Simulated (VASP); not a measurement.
# TaRu (Cmmm) in VASP: a series of runs

The runs below take TaRu through single point, with r2SCAN.

Everything below comes from runs of VASP 6.6.1. Logs are shortened: lines on timing, memory, paths and dates and some standing lists are left out, and cuts for length are marked.

### Step 1. The cell of the first run

The structure is orthorhombic, space group Cmmm (No. 65). The conventional cell has a = 3.341 Å, b = 4.683 Å, c = 4.162 Å, α = 90.00°, β = 90.00°, γ = 90.00°. Ta (site symmetry mmm) has 8 Ru at 2.67 to 3.13 Å and 6 Ta at 2.88 to 3.34 Å within 3.5 Å. Within 3.5 Å of Ru (site symmetry mmm) lie 8 Ta at 2.67 to 3.13 Å and 6 Ru at 2.88 to 3.34 Å.

### Step 2. Single point, r2SCAN (strain +0.0100 x Voigt [1, 0, 0, 0, 0, 0])

POSCAR

```
TaRu
1.0
    1.6706632200     -2.3416130000      0.0000000000
    1.6706632200      2.3416130000      0.0000000000
    0.0000000000      0.0000000000      4.1624230000
Ta Ru
1 1
Direct
    0.5000000000      0.5000000000      0.5000000000
    0.0000000000      0.0000000000      0.0000000000
```

INCAR.step1

```
SYSTEM = TaRu
  PREC = Accurate
  ENCUT = 520
  ISMEAR = 0
  SIGMA = 0.15
  LREAL = .FALSE.
  LASPH = .TRUE.
  NELM = 60
  NBANDS = 20
  GGA = PE
  ALGO = Normal
  EDIFF = 1E-4
  LWAVE = .TRUE.
  LCHARG = .FALSE.
```

INCAR.step2

```
SYSTEM = TaRu
  PREC = Accurate
  ENCUT = 520
  EDIFF = 1E-6
  ISMEAR = 0
  SIGMA = 0.15
  LREAL = .FALSE.
  LASPH = .TRUE.
  NELM = 60
  ALGO = Normal
  ISIF = 2
  LWAVE = .FALSE.
  LCHARG = .TRUE.
  METAGGA = R2SCAN
  LMIXTAU = .TRUE.
  LELF = .TRUE.
  LVHAR = .TRUE.
  NBANDS = 20
  ISTART = 1
```

KPOINTS

```
Automatic mesh
0
G
  18 18 12
  0 0 0
```

Potentials or basis: VASP PAW PBE potentials, release 64 (Ta_pv, Ru_pv).

Launch:

```
$ cat potpaw_PBE.64/Ta_pv/POTCAR potpaw_PBE.64/Ru_pv/POTCAR > POTCAR
$ cp INCAR.step1 INCAR
$ mpirun -np 1 vasp_std > vasp.out
$ cp INCAR.step2 INCAR
$ mpirun -np 1 vasp_std > vasp.out
```

OUTCAR:

```text
SYSTEM = TaRu
   PREC = Accurate
   ENCUT = 520
   EDIFF = 1E-6
   ISMEAR = 0
   LREAL = .FALSE.
   LASPH = .TRUE.
   NELM = 60
   ISIF = 2
   METAGGA = R2SCAN
   ISTART = 1

 ion  position               nearest neighbor table
   1  0.500  0.500  0.500-   2 2.67   2 2.67   2 2.67   2 2.67   2 3.13   2 3.13   2 3.13   2 3.13

   2  0.000  0.000  0.000-   1 2.67   1 2.67   1 2.67   1 2.67   1 3.13   1 3.13   1 3.13   1 3.13

  LATTYP: Found a base centered orthorhombic cell.
 ALAT       =     3.3413264400
 B/A-ratio  =     1.4016068421
 C/A-ratio  =     1.2457397009

  Lattice vectors:

 A1 = (   1.6706632200,  -2.3416130000,   0.0000000000)
 A2 = (   1.6706632200,   2.3416130000,   0.0000000000)
 A3 = (   0.0000000000,   0.0000000000,   4.1624230000)

Analysis of symmetry for initial positions (statically):
=====================================================================
 Subroutine PRICEL returns:
 Original cell was already a primitive cell.

 Routine SETGRP: Setting up the symmetry group for a
 base centered orthorhombic supercell.

 Subroutine GETGRP returns: Found  8 space group operations
 (whereof  8 operations were pure point group operations)
 out of a pool of  8 trial point group operations.

The static configuration has the point symmetry D_2h.

Analysis of symmetry for dynamics (positions and initial velocities):
=====================================================================
 Subroutine PRICEL returns:
 Original cell was already a primitive cell.

 Routine SETGRP: Setting up the symmetry group for a
 base centered orthorhombic supercell.

 Subroutine GETGRP returns: Found  8 space group operations
 (whereof  8 operations were pure point group operations)
 out of a pool of  8 trial point group operations.

The dynamic configuration has the point symmetry D_2h.

 Subroutine INISYM returns: Found  8 space group operations
 (whereof  8 operations are pure point group operations),
 and found     1 'primitive' translations

----------------------------------------------------------------------------------------

                                     Primitive cell

  volume of cell :      32.5672

  direct lattice vectors                    reciprocal lattice vectors
     1.670663220 -2.341613000  0.000000000     0.299282341 -0.213528025  0.000000000
     1.670663220  2.341613000  0.000000000     0.299282341  0.213528025  0.000000000
     0.000000000  0.000000000  4.162423000     0.000000000  0.000000000  0.240244684

  length of vectors
[... 75 lines left out ...]
   ICHARG =      0    charge: 1-file 2-atom 10-const
   ISPIN  =      1    spin polarized calculation?
   LNONCOLLINEAR =      F non collinear calculations
   LSORBIT =      F    spin-orbit coupling
   LASPH  =      T    aspherical Exc in radial PAW
   ENCUT  =  520.0 eV  38.22 Ry    6.18 a.u.   5.35  5.35  7.74*2*pi/ulx,y,z
   NELM   =     60;   NELMIN=  2; NELMDL=  0     # of ELM steps
   EDIFF  = 0.1E-05   stopping-criterion for ELM
   LREAL  =      F    real-space projection
   EDIFFG = 0.1E-04   stopping-criterion for IOM
   NSW    =      0    number of steps for IOM
   IBRION =     -1    ionic relax: 0-MD 1-quasi-New 2-CG
   NFREE  =      0    steps in history (QN), initial steepest desc. (CG)
   ISIF   =      2    stress and relaxation
   ISYM   =      2    0-nonsym 1-usesym 2-fastsym
   POTIM  = 0.5000    time-step for ionic-motion
   TEBEG  =    0.0;   TEEND  =   0.0 temperature during run
   PSTRESS=    0.0 pullay stress
   NELECT =      25.0000    total number of electrons
   NUPDOWN=      -1.0000    fix difference up-down
   EMIN   =  10.00;   EMAX   =-10.00  energy-range for DOS
   EFERMI =   0.00;   METHOD = LEGACY
   ISMEAR =     0;   SIGMA  =   0.15  broadening in eV -4-tet -1-fermi 0-gaus
   EFERMI_NEDOS =   21; number of points for ismear=-14 and -15
   IALGO  =     38    algorithm
   IMIX   =      4    mixing-type and parameters
     AMIX     =   0.40;   BMIX     =  1.00
     AMIX_MAG =   1.60;   BMIX_MAG =  1.00
  volume/ion in A,a.u.               =      16.28       109.89
  Fermi-wavevector in a.u.,A,eV,Ry     =   1.498976  2.832654 30.571336  2.246930
  Thomas-Fermi vector in A             =   2.610666
   LORBIT       =      0    0 simple, 1 ext, 2 COOP (PROOUT), +10 PAW based schemes
   METAGGA = R2SCAN    functional components
   LHFCALC =     F    Hartree Fock is set to
   AEXX    =    0.0000 exact exchange contribution
   IVDW    =     0    specifies the selected vdW correction
   LEPSILON=     F    determine dielectric tensor
   LRPA    =     F    only Hartree local field effects (RPA)
 non-spin polarized calculation
 Gauss-broadening in eV      SIGMA  =   0.15
  energy-cutoff  :      520.00
  volume of cell :       32.57
 maximum number of plane-waves:       902
 NGX is ok and might be reduce to    24
   NGX = 11   NGY = 11   NGZ = 15

 number of electron      24.9999998 magnetization

 Free energy of the ion-electron system (eV)
  ---------------------------------------------------
  ext. energy  EPLUGINS =         0.00000000
  ---------------------------------------------------
  free energy    TOTEN  =       -74.30752853 eV

  energy without entropy =      -74.28285264  energy(sigma->0) =      -74.29519058

 E-fermi :   8.4782     XC(G=0): -14.2773

 val. band max:        8.4689616164   @ k =   0.3333   0.0556   0.1667
 cond. band min:       8.4819277777   @ k =  -0.4444   0.3889   0.5000
 fundamental gap:      0.0129661613
 Fermi energy:         8.4781611389

 k-point     1 :       0.0000    0.0000    0.0000
  band No.  band energies     occupation
      1     -35.6910      2.00000
      2     -35.4527      2.00000
      3     -35.2882      2.00000
      4     -27.3020      2.00000
      5     -26.8775      2.00000
      6     -26.7363      2.00000
[... 541 lines left out ...]
     19      17.4280      0.00000
     20      19.4510      0.00000

 [... further k-points ...]
[... 5 lines left out ...]
  --------------------------------------------------------------------------------------
  -------------------------------------------------------------------------------------
  Total       -1.2075211     -1.1658410     -1.6173495      0.0000000      0.0000000      0.0000000
  in kB      -59.4052811    -57.3547875    -79.5672277      0.0000000      0.0000000      0.0000000
  external PRESSURE =     -65.4424321 kB  Pullay stress =       0.0000000 kB

 VOLUME and BASIS-vectors are now :
 -----------------------------------------------------------------------------
  energy-cutoff  :      520.00
  volume of cell :       32.57
      direct lattice vectors                 reciprocal lattice vectors
     1.670663220 -2.341613000  0.000000000     0.299282341 -0.213528025  0.000000000
     1.670663220  2.341613000  0.000000000     0.299282341  0.213528025  0.000000000
     0.000000000  0.000000000  4.162423000     0.000000000  0.000000000  0.240244684

 POSITION                                       TOTAL-FORCE (eV/Angst)
 -----------------------------------------------------------------------------------
      1.67066      0.00000      2.08121         0.000000      0.000000      0.000000
      0.00000      0.00000      0.00000         0.000000      0.000000      0.000000
 -----------------------------------------------------------------------------------
    total drift:                                0.000000     -0.000000      0.000000

  FREE ENERGIE OF THE ION-ELECTRON SYSTEM (eV)
  ---------------------------------------------------
  free  energy   TOTEN  =       -74.3075285268 eV

  energy  without entropy=      -74.2828526414  energy(sigma->0) =      -74.29519058
```

Run time: 13 min. Hardware: 1 thread of Intel Xeon Platinum 8259CL at 2.50GHz (Skylake/Cascade Lake), shared host; peak memory 0.5 GiB.

What came out:

| Quantity | Value |
| --- | --- |
| Free energy | -74.3075 eV |
| Pressure | -6.5 GPa |
| Band gap on the k mesh | zero (an odd number of electrons rules out a gap without spin polarisation) |

Levels at points of the mesh, in eV from the Fermi level:
| k point | band 9 | band 10 | band 11 | band 12 | band 13 | band 14 | band 15 | band 16 | band 17 | band 18 |
| --- | --- | --- | --- | --- | --- | --- | --- | --- | --- | --- |
| (0.00, 0.00, 0.00) | -3.77 | -2.82 | -1.59 | -0.33 | -0.30 | 1.13 | 2.48 | 3.86 | 3.96 | 6.07 |
| (0.50, 0.00, 0.00) | -3.23 | -2.83 | -1.92 | -1.51 | -0.79 | -0.04 | 3.04 | 3.52 | 4.04 | 8.15 |
| (0.50, 0.50, 0.00) | -5.22 | -4.34 | 0.44 | 1.19 | 2.02 | 3.27 | 4.24 | 5.30 | 6.67 | 7.65 |
| (0.00, 0.00, 0.50) | -3.07 | -1.96 | -1.41 | -1.16 | -0.70 | -0.50 | 0.24 | 2.39 | 2.85 | 3.46 |
| (0.50, 0.00, 0.50) | -3.48 | -3.12 | -0.33 | 0.64 | 0.82 | 1.00 | 2.42 | 3.85 | 4.24 | 6.26 |
| (0.50, 0.50, 0.50) | -3.76 | -2.97 | -2.27 | -1.13 | 0.06 | 1.24 | 2.00 | 6.56 | 7.00 | 7.96 |

Caveat: the cell differs from its parent crystal (strain +0.0100 x Voigt [1, 0, 0, 0, 0, 0]); the cell stands under tension; the PAW data sets were made with another functional, which shifts forces and pressure a little; spin-orbit coupling is left out, which moves the levels of the heavy elements.

### Step 3. Single point, r2SCAN (strain +0.0400 x Voigt [1, 0, 0, 0, 0, 0])

POSCAR

```
TaRu
1.0
    1.7202868800     -2.3416130000      0.0000000000
    1.7202868800      2.3416130000      0.0000000000
    0.0000000000      0.0000000000      4.1624230000
Ta Ru
1 1
Direct
    0.5000000000      0.5000000000      0.5000000000
    0.0000000000      0.0000000000      0.0000000000
```

INCAR.step1

```
SYSTEM = TaRu
ALGO = Normal ; EDIFF = 1E-4
ENCUT = 520 ; GGA = PE
ISMEAR = 0 ; LASPH = .TRUE.
LCHARG = .FALSE. ; LREAL = .FALSE.
LWAVE = .TRUE. ; NBANDS = 20
NELM = 80 ; PREC = Accurate
SIGMA = 0.15
```

INCAR.step2

```
SYSTEM = TaRu
ALGO = Normal ; EDIFF = 1E-6
ENCUT = 520 ; ISIF = 2
ISMEAR = 0 ; ISTART = 1
LASPH = .TRUE. ; LCHARG = .FALSE.
LMIXTAU = .TRUE. ; LREAL = .FALSE.
LWAVE = .FALSE. ; METAGGA = R2SCAN
NBANDS = 20 ; NELM = 80
PREC = Accurate ; SIGMA = 0.15
```

KPOINTS

```
k-points
0
G
  18 18 12
  0 0 0
```

Potentials or basis: VASP PAW PBE potentials, release 64 (Ta_pv, Ru_pv).

Launch:

```
$ cat potpaw_PBE.64/Ta_pv/POTCAR potpaw_PBE.64/Ru_pv/POTCAR > POTCAR
$ cp INCAR.step1 INCAR
$ mpirun -np 1 vasp_std > vasp.out
$ cp INCAR.step2 INCAR
$ mpirun -np 1 vasp_std > vasp.out
```

OUTCAR:

```text
SYSTEM = TaRu
   EDIFF = 1E-6
   ENCUT = 520
   ISIF = 2
   ISMEAR = 0
   ISTART = 1
   LASPH = .TRUE.
   LREAL = .FALSE.
   METAGGA = R2SCAN
   NELM = 80
   PREC = Accurate

 ion  position               nearest neighbor table
   1  0.500  0.500  0.500-   2 2.70   2 2.70   2 2.70   2 2.70   2 3.13   2 3.13   2 3.13   2 3.13

   2  0.000  0.000  0.000-   1 2.70   1 2.70   1 2.70   1 2.70   1 3.13   1 3.13   1 3.13   1 3.13

  LATTYP: Found a base centered orthorhombic cell.
 ALAT       =     3.4405737600
 B/A-ratio  =     1.3611758755
 C/A-ratio  =     1.2098049018

  Lattice vectors:

 A1 = (   1.7202868800,  -2.3416130000,   0.0000000000)
 A2 = (   1.7202868800,   2.3416130000,   0.0000000000)
 A3 = (   0.0000000000,   0.0000000000,   4.1624230000)

Analysis of symmetry for initial positions (statically):
=====================================================================
 Subroutine PRICEL returns:
 Original cell was already a primitive cell.

 Routine SETGRP: Setting up the symmetry group for a
 base centered orthorhombic supercell.

 Subroutine GETGRP returns: Found  8 space group operations
 (whereof  8 operations were pure point group operations)
 out of a pool of  8 trial point group operations.

The static configuration has the point symmetry D_2h.

Analysis of symmetry for dynamics (positions and initial velocities):
=====================================================================
 Subroutine PRICEL returns:
 Original cell was already a primitive cell.

 Routine SETGRP: Setting up the symmetry group for a
 base centered orthorhombic supercell.

 Subroutine GETGRP returns: Found  8 space group operations
 (whereof  8 operations were pure point group operations)
 out of a pool of  8 trial point group operations.

The dynamic configuration has the point symmetry D_2h.

 Subroutine INISYM returns: Found  8 space group operations
 (whereof  8 operations are pure point group operations),
 and found     1 'primitive' translations

[... 107 lines left out ...]
   EMIN   =  10.00;   EMAX   =-10.00  energy-range for DOS
   EFERMI =   0.00;   METHOD = LEGACY
   ISMEAR =     0;   SIGMA  =   0.15  broadening in eV -4-tet -1-fermi 0-gaus
   EFERMI_NEDOS =   21; number of points for ismear=-14 and -15
   IALGO  =     38    algorithm
   IMIX   =      4    mixing-type and parameters
     AMIX     =   0.40;   BMIX     =  1.00
     AMIX_MAG =   1.60;   BMIX_MAG =  1.00
  volume/ion in A,a.u.               =      16.77       113.15
  Fermi-wavevector in a.u.,A,eV,Ry     =   1.484422  2.805151 29.980562  2.203509
  Thomas-Fermi vector in A             =   2.597961
   LORBIT       =      0    0 simple, 1 ext, 2 COOP (PROOUT), +10 PAW based schemes
   METAGGA = R2SCAN    functional components
   LHFCALC =     F    Hartree Fock is set to
   AEXX    =    0.0000 exact exchange contribution
   IVDW    =     0    specifies the selected vdW correction
   LEPSILON=     F    determine dielectric tensor
   LRPA    =     F    only Hartree local field effects (RPA)
 non-spin polarized calculation
 Gauss-broadening in eV      SIGMA  =   0.15
  energy-cutoff  :      520.00
  volume of cell :       33.53
 maximum number of plane-waves:       926
 NGX is ok and might be reduce to    24
   NGX = 11   NGY = 11   NGZ = 15

 number of electron      25.0000003 magnetization

 Free energy of the ion-electron system (eV)
  ---------------------------------------------------
  ext. energy  EPLUGINS =         0.00000000
  ---------------------------------------------------
  free energy    TOTEN  =       -74.25070076 eV

  energy without entropy =      -74.22451571  energy(sigma->0) =      -74.23760823

 E-fermi :   8.0736     XC(G=0): -14.0941

 val. band max:        8.0723408818   @ k =   0.2778   0.1667   0.2500
 cond. band min:       8.0737041983   @ k =   0.5000   0.1111   0.3333
 fundamental gap:      0.0013633165
 Fermi energy:         8.0735911390

 k-point     1 :       0.0000    0.0000    0.0000
  band No.  band energies     occupation
      1     -35.9690      2.00000
      2     -35.7386      2.00000
      3     -35.6122      2.00000
      4     -27.7264      2.00000
      5     -27.3562      2.00000
      6     -27.2277      2.00000
[... 541 lines left out ...]
     19      17.0975      0.00000
     20      18.6811      0.00000

 [... further k-points ...]
[... 5 lines left out ...]
  --------------------------------------------------------------------------------------
  -------------------------------------------------------------------------------------
  Total       -2.6543229     -2.1042727     -3.3440186      0.0000000      0.0000000      0.0000000
  in kB     -126.8154410   -100.5357206   -159.7669922      0.0000000      0.0000000      0.0000000
  external PRESSURE =    -129.0393846 kB  Pullay stress =       0.0000000 kB

 VOLUME and BASIS-vectors are now :
 -----------------------------------------------------------------------------
  energy-cutoff  :      520.00
  volume of cell :       33.53
      direct lattice vectors                 reciprocal lattice vectors
     1.720286880 -2.341613000  0.000000000     0.290649197 -0.213528025  0.000000000
     1.720286880  2.341613000  0.000000000     0.290649197  0.213528025  0.000000000
     0.000000000  0.000000000  4.162423000     0.000000000  0.000000000  0.240244684

 POSITION                                       TOTAL-FORCE (eV/Angst)
 -----------------------------------------------------------------------------------
      1.72029      0.00000      2.08121        -0.000000      0.000000      0.000000
      0.00000      0.00000      0.00000         0.000000      0.000000      0.000000
 -----------------------------------------------------------------------------------
    total drift:                                0.000000      0.000000      0.000000

  FREE ENERGIE OF THE ION-ELECTRON SYSTEM (eV)
  ---------------------------------------------------
  free  energy   TOTEN  =       -74.2507007584 eV

  energy  without entropy=      -74.2245157092  energy(sigma->0) =      -74.23760823
```

OUTCAR.step1:

```text
SYSTEM = TaRu
   EDIFF = 1E-4
   ENCUT = 520
   GGA = PE
   ISMEAR = 0
   LASPH = .TRUE.
   LREAL = .FALSE.
[... 776 lines left out ...]
      1.72029      0.00000      2.08121         0.000000      0.000000      0.000000
      0.00000      0.00000      0.00000        -0.000000      0.000000      0.000000
 -----------------------------------------------------------------------------------
    total drift:                                0.000000      0.000000      0.000000

  FREE ENERGIE OF THE ION-ELECTRON SYSTEM (eV)
  ---------------------------------------------------
  free  energy   TOTEN  =       -21.2778877871 eV

  energy  without entropy=      -21.2502373433  energy(sigma->0) =      -21.26406257
```

Run time: 11 min. Hardware: 1 thread of AMD EPYC 9R45 (Zen 5), shared host; peak memory 0.48 GiB.

Results:

```yaml
Free_energy: -74.2507 eV
Pressure: -12.9 GPa
Band_gap_on_the_k_mesh: zero (an odd number of electrons rules out a gap without spin polarisation)
```

Stress tensor (GPa, compression positive):
```
-12.68   0.00   0.00
  0.00 -10.05   0.00
  0.00   0.00 -15.98
```

Caveat: the cell differs from its parent crystal (strain +0.0400 x Voigt [1, 0, 0, 0, 0, 0]); the stress differs along the axes, from -16 to -10 GPa; the PAW data sets were made with another functional, which shifts forces and pressure a little; spin-orbit coupling is left out, which moves the levels of the heavy elements.
